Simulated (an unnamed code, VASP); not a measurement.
# AlAs: VASP beside the unnamed code

Wanted: the spread between two codes on one cell, functional and k mesh. The cell is taken from a series of runs on this material, whose earlier steps may have relaxed, scaled, displaced or heated it; both programs get it as it stands.

Calculated with the unnamed code; plane waves, with VASP 6.6.1 beside it; LDA.

## Step 1: The starting structure

The structure is tetragonal, space group I-4m2 (No. 119). The conventional cell has a = 3.901 Å, b = 3.901 Å, c = 5.740 Å, α = 90.00°, β = 90.00°, γ = 90.00°. Al has 4 As at 2.42 Å nearest. Nearest to As lie 4 Al at 2.42 Å. Farther neighbours are not listed.

## Step 2: unnamed code: zone-centre phonons, LDA

The unnamed code runs on its PAW soft_1 files.

Second derivatives magnify differences that forces hide, and they need a tight electronic threshold.

File input.yaml:

```yaml
crystal:
  lattice:
    - [0.0, 2.7581479794, 2.8701052965]
    - [2.7581479794, 0.0, 2.8701052965]
    - [2.7581479794, 2.7581479794, 0.0]
  atoms:
    - { symbol: Al, position: [0.0, 0.0, 0.0] }
    - { symbol: As, position: [0.75, 0.75, 0.75] }
kpoints:
  mp_grid: { grid: [12, 12, 12] }
hamiltonian:
  xc: lda
  pseudopotentials: { kind: paw, paw: { folder: soft_1 }, xc_functional: pbe }
scf:
  occupations: { method: fixed }
output:
  eigenvalues: true
phonons:
  method: dfpt
  dielectric: true
  rigid_motions: translations
```

Started as:

```sh
> dft run input.yaml --threads 4 --pin off --max-ram 10240MiB --backend cpu --events-out ev --progress --plain --runs-dir out
```

Numbers of over 12 decimals in the logs are rounded to 6 here.

Output:

```text
Engine: dft, x86_64-unknown-linux-gnu
Pseudopotentials: kind: paw
Pseudopotential: Al, paw, valence charge 3, recommended cutoff 420 eV (normal), soft_1/Al.paw
Pseudopotential: As, paw, valence charge 15, recommended cutoff 420 eV (normal), soft_1/As.paw
Functional definition: SPW92
  exchange = slater_x
  correlation = pw_c
Crystal: 2 atoms, lattice volume = 43.668 Å³
Basis set: ecut = 420 eV, 885 PW (Γ), exchange–correlation on 54×54×54 points (8 copies of the dense FFT grid, shifted against one another)
Bands: 13, of which v1, the nominal top of the filled ones, is band 9 counted from 1 (8 counted from 0)
Symmetry: 8 space group operations
k-points: 868 of 1728 (irreducible under 1 space group operation, time reversal used)
Non-local potential: Al, projectors of the file, l = 0: 2, l = 1: 2, l = 2: 1
Non-local potential: As, projectors of the file, l = 0: 2, l = 1: 2, l = 2: 3, l = 3: 1
PAW form: soft (Blöchl's): semilocal exchange-correlation on the pseudo side does not see the compensation charge
PAW frozen core: Al, regenerated for the run's functional, and the local potential with it (the file was generated under x = pbe(κ = 0.804, μ = 0.219515), c = pbe(β = 0.066725))
PAW frozen core: As, regenerated for the run's functional, and the local potential with it (the file was generated under x = pbe(κ = 0.804, μ = 0.219515), c = pbe(β = 0.066725))
PAW one-centre angular grid: Al, 110 points (default); XC on 64 Gauss nodes
PAW one-centre angular grid: As, 590 points (default); XC on 64 Gauss nodes
Initial density: superposition of atomic densities (chi_scale 0.1, normalization cell, long waves kept (reshape's long-wave potential 0.00 eV rms))
Initial wavefunctions: pseudopotential atomic-orbital guess
Functional: x = slater, c = lda
SCF iter   1: F=—  HF=-5287.757555 eV  |F-HF|=—  |Δ(HF+E_count)|=         —  Δρ=3.89e-2  dr2=7.85e-1  ethr=3.10e-3  ⟨swp⟩=4.6  Hψ=58075  notcnv=0  defer=1520
preconditioner: auto → none  [insulator: Δε(μ)=1.733 eV  Ē_g=10.327 eV  n_scr=14 (ndim 8)  ℏωp=15.9 eV  f_vac=0.000  ε∞_Penn≈3.4]
SCF iter   2: F=—  HF=-5287.513023 eV  |F-HF|=—  |Δ(HF+E_count)|=   2.45e-1  Δρ=1.62e-2  dr2=8.47e-2  ethr=3.10e-3  ⟨swp⟩=2.1  Hψ=20939  notcnv=0  defer=1520
SCF iter   3: F=—  HF=-5287.486430 eV  |F-HF|=—  |Δ(HF+E_count)|=   2.66e-2  Δρ=4.23e-3  dr2=8.00e-3  ethr=4.70e-4  ⟨swp⟩=2.5  Hψ=20592  notcnv=0  defer=1630
SCF iter   4: F=—  HF=-5287.482909 eV  |F-HF|=—  |Δ(HF+E_count)|=   3.52e-3  Δρ=9.46e-4  dr2=2.18e-4  ethr=4.45e-5  ⟨swp⟩=2.0  Hψ=20730  notcnv=0  defer=1735
SCF iter   5: F=—  HF=-5287.482860 eV  |F-HF|=—  |Δ(HF+E_count)|=   4.93e-5  Δρ=1.66e-4  dr2=4.51e-6  ethr=1.21e-6  ⟨swp⟩=3.0  Hψ=16935  notcnv=0  defer=1735
SCF iter   6: F=—  HF=-5287.482860 eV  |F-HF|=—  |Δ(HF+E_count)|=   2.00e-7  Δρ=2.12e-5  dr2=6.95e-8  ethr=2.50e-8  ⟨swp⟩=2.0  Hψ=15093  notcnv=0
SCF iter   7: F=—  HF=-5287.482860 eV  |F-HF|=—  |Δ(HF+E_count)|=   5.85e-9  Δρ=7.68e-7  dr2=1.55e-10  ethr=3.86e-10  ⟨swp⟩=2.0  Hψ=16024  notcnv=0
SCF iter   8: F=-5287.482860 eV  HF=-5287.482860 eV  |F-HF|=0.00e0  |Δ(HF+E_count)|=  7.73e-11  Δρ=1.18e-7  dr2=4.55e-12  ethr=1.00e-12  ⟨swp⟩=7.4  Hψ=65922  notcnv=0
SCF 1 converged in 8 iterations: F = -5287.482860 eV  dr2 = 4.55e-12
  greatest PAW one-centre occupation: 0.999 electrons in one spin orbital (limit 2), on the As atom at site 1 (counted from 0), in its partial waves of l = 2
NSCF: frozen V_eff on 3 k-points
DFPT response loops at Γ: preconditioner auto → none (the input reference at scf.mixing.eps_inf says where Resta's filter doesn't serve); β = 0.50; Broyden in place of MSR1
── the response to a field inside a basis, on 12×12×12 k-points: an SCF that follows is theirs, and a resumed run solves both again ──
Bands: 10, of which v1, the nominal top of the filled ones, is band 9 counted from 1 (8 counted from 0)
k-points: 468 of 1728 (irreducible under 2 space group operations, time reversal used)
Initial density: handed on by an earlier stage of this run
Initial wavefunctions: pseudopotential atomic-orbital guess (no wavefunctions were taken with the density)
Eigensolver: Dense (468 Hₖ)
SCF iter   1: F=—  HF=-5287.482037 eV  |F-HF|=—  |Δ(HF+E_count)|=         —  Δρ=7.43e-5  dr2=8.21e-7  ethr=1.00e-1
preconditioner: auto → none  [insulator: Δε(μ)=1.249 eV  Ē_g=7.791 eV  n_scr=14 (ndim 8)  ℏωp=15.9 eV  f_vac=0.001  ε∞_Penn≈5.2]
SCF iter   2: F=—  HF=-5287.482037 eV  |F-HF|=—  |Δ(HF+E_count)|=   1.35e-7  Δρ=4.12e-5  dr2=2.88e-7  ethr=4.56e-9
SCF iter   3: F=-5287.482037 eV  HF=-5287.482037 eV  |F-HF|=3.04e-8  |Δ(HF+E_count)|=   7.41e-8  Δρ=8.66e-6  dr2=2.32e-8  ethr=1.60e-9
SCF 1 converged in 3 iterations: F = -5287.482037 eV  dr2 = 2.32e-8
DFPT response loops at Γ: mixed as the last ones told, above
WARN: field response: ε∞ stands inside a basis, on 12×12×12 points; the force constants stand on the 12×12×12 k-mesh, whose period is 13.67 times the interband length at k = (0.0000, 0.0000, 0.0000), direct gap 2.066 eV, under 14: take them and everything formed from them as unconverged, and compare with a denser kpoints.mp_grid
SCF converged after 8 iterations
Free energy (F): -5287.482860 eV
Harris-Foulkes:  -5287.482860 eV  (|F-HF|=0.00e0)
Internal energy: -5287.482860 eV  (E = F + TS)
E sigma→0 (E₀):  -5287.482860 eV
Fermi energy:    6.344366 eV
--- Per-component energies (eV) ---
  E_band       = -270.585754
  E_kinetic    = 122.409573
  E_local      = -2357.151591  (includes V_loc(G=0)·N_el)
  E_nonlocal   = -378.789112
  E_hartree    = 1284.760453
  E_xc         = -108.285626
  E_vxc        = -104.351804  (∫ρ·V_xc dr)
  E_paw        = -2377.637284  (= ΣΔE_a)
  E_vpaw       = -122.223623  (= ΣTr[D̂ρ^β])
  E_aug_tail   = -0.000010  (compensation charges beyond the density's cutoff)
  E_ewald      = -1474.920207
  E_core_change = 2.130946  (= ΣΔE_core)
  E_smearing   = -0.000000  (= −TS)
  E_closure    = -0.000000  (closes the sum)
  Σ components = -5287.482860   (vs F -5287.482860, Δ=0.00e0)
--- Band table (eV; the first three rows and the last of 868) ---
  k-point 0: bands = [... 5 lower, -5.8480, 6.1340, 6.3444, 6.3444, 8.4105, 10.5951, 10.5951, 10.6528]
  k-point 1: bands = [... 5 lower, -5.7766, 5.4654, 6.1257, 6.2747, 8.9394, 10.6694, 10.7385, 10.8301]
  k-point 2: bands = [... 5 lower, -5.5684, 4.1222, 5.9034, 6.1051, 9.1537, 11.0189, 11.0656, 11.5713]
  k-point 867: bands = [... 5 lower, -4.3555, 0.5250, 5.2573, 5.6001, 8.3971, 10.8371, 11.1282, 13.9601]
--- Phonons (Γ-DFPT): 4 representative perturbations + reference, on 868 of 1728 k-points (Σ response iterations 12) ---
  k mesh reduced under 1 symmetry operation, with k and −k counted as one. Each operation leaves every solved perturbation unchanged. A smaller set is not considered because the run solves the response to a homogeneous field
  ASR residual: 6.417e-5 → 0.000e0 eV/Å²; symmetrization residual: 1.852e-6 eV/Å²
  ASR residual per site (eV/Å²): 3.27e-5 6.42e-5
  Γ frequencies (cm⁻¹): 0.00 0.00 0.00 364.46 364.46 369.94
  ε∞ (high-frequency dielectric tensor):
        9.290105     0.000000     0.000000
        0.000000     9.290105     0.000000
        0.000000     0.000000     9.525789
  ε⁰ (static dielectric tensor: ions relaxed, cell fixed):
       11.141291    -0.000000    -0.000000
       -0.000000    11.141291     0.000000
       -0.000000     0.000000    11.638093
  ε⁰ − ε∞ (ionic part):
        1.851186    -0.000000    -0.000000
       -0.000000     1.851186     0.000000
       -0.000000     0.000000     2.112304
  softest optical mode at Γ: 364.46 cm⁻¹; the repairs (sum rule, projections) moved no ω² at Γ by more than (0.66 cm⁻¹)²
  Born effective charges Z* (e; rows j = field, columns β = displacement):
    site 0:
         2.08062    0.00000   -0.00000
         0.00000    2.08062    0.00000
         0.00000    0.00000    2.25592
    site 1:
        -2.08062    0.00000    0.00000
         0.00000   -2.08062   -0.00000
         0.00000    0.00000   -2.25592
  Z* charge neutrality: 1.216e-3 e pre-enforcement
  solved inside a basis spanned on kpoints, on 12×12×12 k-points, its susceptibility summed on 16×16×16: ε∞ is read to err by 2.7e-2, Z* by 1.7e-2 e (field_mesh: kpoints solves on kpoints); Z* is corrected for what the basis lacks
  optical modes at Γ without the LO–TO term, one row a degenerate level:
      ω (cm⁻¹)  modes    IR ((D/Å)²/amu)
        364.46      2            10.0691
        369.94      1             5.9187
  optical modes at Γ + LO–TO along q̂ = [1.0000, 0.0000, 0.0000]:
      ω (cm⁻¹)  modes    IR ((D/Å)²/amu)
        364.46      1             5.0346
        369.94      1             5.9187
        399.13      1             5.0346
  optical modes at Γ + LO–TO along q̂ = [0.0000, 1.0000, 0.0000]:
      ω (cm⁻¹)  modes    IR ((D/Å)²/amu)
        364.46      1             5.0346
        369.94      1             5.9187
        399.13      1             5.0346
  optical modes at Γ + LO–TO along q̂ = [0.0000, 0.0000, 1.0000]:
      ω (cm⁻¹)  modes    IR ((D/Å)²/amu)
        364.46      2            10.0691
        408.91      1             5.9187
```

Elapsed: 4 min, on 4 threads of Intel Xeon at 2.50GHz (Skylake/Cascade Lake), shared host; peak memory 1.9 GiB.

The column dr2 measures how far the density is from self-consistency, as an energy; F and HF (Harris–Foulkes) agree once it is small.

(Continued in part 2 of 2.)

[Lines on the potential files, build, host, timing and source positions are cut from VASP's logs without a mark.]

[Logs are printed without paths, hosts, clocks, repeated set-up lines and the standing remarks that a program may print on its own settings, such as how far it seeks lower states.]

[Hosts, paths, dates, database ids (printed as entryN), source tags and the programs' standing remarks are cut or masked in the printed files.]

[VASP runs that did not converge can be left out without a line of their own.]
